**Measurement.** High-resolution transmission electron micrographs of colloidal SnTe nanostripes, about 30 nm thick, show lattice fringes. Two perpendicular sets of planes, (002) and (020), each have a spacing of approximately 0.32 nm. Along the stripe's long axis, [011], the (022) planes repeat every 0.227 nm, with the directions assigned by Fourier analysis of the images. The source is "Single Crystalline Colloidal Quasi-Two-Dimensional Tin Telluride" (2020, arXiv:2005.08867).

In a rock-salt crystal both spacings follow from one length, the cubic lattice constant a: d(002) = a/2 and d(022) = a/(2√2). The two measurements therefore test one computed number. The second carries more weight, because 0.32 nm is given to two digits only.

**Model and plan.** The model is the infinite, stoichiometric crystal with nuclei at rest, without surfaces, ligands or oxide. A lattice constant is a ground-state property, so ordinary density functionals suit it, and a two-atom cell keeps the runs short. LDA usually binds too tightly, PBE too loosely, and RPBE more loosely still. PBEsol and AM05 were designed with solids in mind. The D3(BJ) term adds dispersion attraction to PBE and should shorten its cell; r2SCAN tries a more flexible functional form. A PBE run with a coarse mesh, a low cutoff and a different tin dataset shows how much the settings matter together. A relaxation with the hybrid HSE06 was planned but did not finish in time.

**Run.** The calculations were made with VASP. The first of the two LDA relaxations is typical.

The input:

```
=== INCAR ===
ALGO = Normal
EDIFF = 1E-6
EDIFFG = -0.01
ENCUT = 600
GGA = CA
IBRION = 2
ISIF = 3
ISMEAR = 0
LASPH = T
LCHARG = F
LREAL = F
LWAVE = F
NELM = 80
NSW = 90
PREC = Accurate
SIGMA = 0.03
=== KPOINTS ===
k-points
0
Gamma
  10 10 10
=== POSCAR ===
SnTe
1.0
    0.0000000000      3.1508500000      3.1508500000
    3.1508500000      0.0000000000      3.1508500000
    3.1508500000      3.1508500000      0.0000000000
Sn Te
1 1
Direct
    0.0000000000      0.0000000000      0.0000000000
    0.5000000000      0.5000000000      0.5000000000
=== PAW datasets ===
Sn_d Te (LDA set)
```

Run as:

```
mpirun -np 1 vasp_std > vasp.out
```

What it prints ([...] marks what is left out):

```
--- OSZICAR ---
   1 F= -.88240892E+01 E0= -.88240878E+01  d E =-.882409E+01
   2 F= -.88313406E+01 E0= -.88313406E+01  d E =-.725140E-02
   3 F= -.88325791E+01 E0= -.88325791E+01  d E =-.848993E-02
--- OUTCAR ---
The static configuration has the point symmetry O_h .
 Subroutine INISYM returns: Found 48 space group operations
 Found     47 irreducible k-points:
   k-points           NKPTS =     47   k-points in BZ     NKDIM =     47   number of bands    NBANDS=     14
[...]
  in kB       -0.0318156     -0.0318156     -0.0318156      0.0000000      0.0000000     -0.0000000
  external PRESSURE =      -0.0318156 kB  Pullay stress =       0.0000000 kB
[...]
 VOLUME and BASIS-vectors are now :
  energy-cutoff  :      600.00
  volume of cell :       60.72
      direct lattice vectors                 reciprocal lattice vectors
    -0.000000000  3.119568555  3.119568555    -0.160278574  0.160278574  0.160278574
     3.119568555  0.000000000  3.119568555     0.160278574 -0.160278574  0.160278574
     3.119568555  3.119568555  0.000000000     0.160278574  0.160278574 -0.160278574
[...]
 POSITION                                       TOTAL-FORCE (eV/Angst)
      0.00000      0.00000      0.00000        -0.000000      0.000000     -0.000000
      3.11957      3.11957      3.11957         0.000000      0.000000      0.000000
[...]
  FREE ENERGIE OF THE ION-ELECTRON SYSTEM (eV)
  free  energy   TOTEN  =        -8.8325791004 eV
  energy  without entropy=       -8.8325790994  energy(sigma->0) =       -8.83257910
[...]
 reached required accuracy - stopping structural energy minimisation
[...]
```

The run used 32 s of wall time (31 s of CPU time) on 1 MPI rank of Intel Xeon 6975P-C (Granite Rapids), shared host; peak memory 0.21 GiB.

`GGA = CA` selects LDA, and `ISIF = 3` lets the cell change along with the atoms. The cutoff of 600 eV keeps the stress reliable while the volume changes. Spin–orbit coupling is not switched on. The program finds 48 symmetry operations and keeps them, so the atoms cannot leave their rock-salt sites. SnTe has a narrow gap, which makes smearing worth checking: the energies with and without the entropy term agree to about 10⁻⁹ eV, so it does no harm in this run; PBE, with a gap of only 0.05 eV on the mesh, comes closer to the smearing width.

The line "reached required accuracy" marks convergence. In this primitive cell each non-zero vector component is a/2, so 3.1196 Å is already the (002) spacing; dividing by √2 gives the (022) spacing. A second relaxation then starts from the new cell with a fresh plane-wave basis. The pressure left at any level is below 0.03 GPa, too little to matter. AM05 met the stopping criterion at once, so its cell is simply the database start cell of 6.30 Å, unchanged.

**Comparison.** The final spacings stand beside the measured ones here.

| quantity | level | computed | measured | computed − measured |
| --- | --- | --- | --- | --- |
| (002) plane spacing (Å) | PBE, coarse k mesh, 300 eV, fewer-electron or softer datasets where they exist | 3.201 | ≈3.2 | +0.001 |
|  | LDA | 3.120 |  | −0.080 |
|  | PBE | 3.205 |  | +0.005 |
|  | PBE+D3(BJ) | 3.154 |  | −0.046 |
|  | PBEsol | 3.145 |  | −0.055 |
|  | r2SCAN | 3.186 |  | −0.014 |
|  | RPBE | 3.241 |  | +0.041 |
|  | AM05 | 3.151 |  | −0.049 |
| (022) plane spacing (Å) | PBE, coarse k mesh, 300 eV, fewer-electron or softer datasets where they exist | 2.263 | 2.27 | −0.007 (−0.3 %) |
|  | LDA | 2.206 |  | −0.064 (−2.8 %) |
|  | PBE | 2.266 |  | −0.004 (−0.2 %) |
|  | PBE+D3(BJ) | 2.230 |  | −0.040 (−1.8 %) |
|  | PBEsol | 2.224 |  | −0.046 (−2.0 %) |
|  | r2SCAN | 2.253 |  | −0.017 (−0.8 %) |
|  | RPBE | 2.292 |  | +0.022 (+1.0 %) |
|  | AM05 | 2.228 |  | −0.042 (−1.9 %) |

Taken at face value, PBE hits: it is 0.2 % short for (022), while PBEsol is 2.0 % short and LDA 2.8 %. Before reading this as a verdict on functionals, the measured length needs a check.

Multiplied by 2√2, the spacing of 2.27 Å implies a lattice constant of roughly 6.4 Å. The usual room-temperature value for bulk SnTe, recalled from handbooks, is about 6.33 Å. Worked out before rounding, the fringes are thus some 1.4 % too wide for ordinary SnTe.

Real expansion of that size is hard to justify. Tin vacancies, common in this compound, shrink the lattice. Heating by the electron beam would have to reach several hundred degrees. The oxide shell that the authors suggest might strain the crystal, but hardly by this much through 30 nm. The paper also indexes all powder diffraction peaks to cubic SnTe; a 1.4 % expansion should move the (400) peak by nearly a degree, though no refined lattice constant is reported that would settle the point. An error of one or two per cent in the image scale is common in such micrographs and would suffice. The paper states neither an error nor a length calibration for the fringes, so this remains a conjecture.

Against 6.33 Å the order changes. PBE, at 6.41 Å, is 1.3 % too long, r2SCAN 0.7 % and RPBE 2.4 %. PBE+D3(BJ), AM05 and PBEsol fall 0.3 to 0.6 % short, and LDA 1.4 %. Zero-point motion and warming to room temperature, absent from the runs, should lengthen the crystal by roughly half a per cent. That would bring the three slightly short values close to the usual one, leave LDA still short, and push PBE, r2SCAN and RPBE further above it. Spin–orbit coupling is expected to change the length by much less than these larger errors.

PBE's close match to the fringes is therefore best read as two excesses of similar size, one in the functional and one in the measured spacing. The fringes support the rock-salt assignment, but they cannot choose between PBE and PBEsol.

**Settings and cost.** The coarse PBE run gives 2.263 Å for (022) against 2.266 Å with the finer settings. Mesh, cutoff and tin dataset changed together, so their separate effects could partly cancel, but the net change is small beside the spread among functionals. Each level needed between about ten seconds and seven minutes of CPU time for its two relaxations. On the same processor type and with the same mesh and cutoff, r2SCAN took nearly seven times as long as PBE+D3(BJ), partly because its first relaxation took three geometry steps against two; in the single-step second relaxations the ratio was about five.
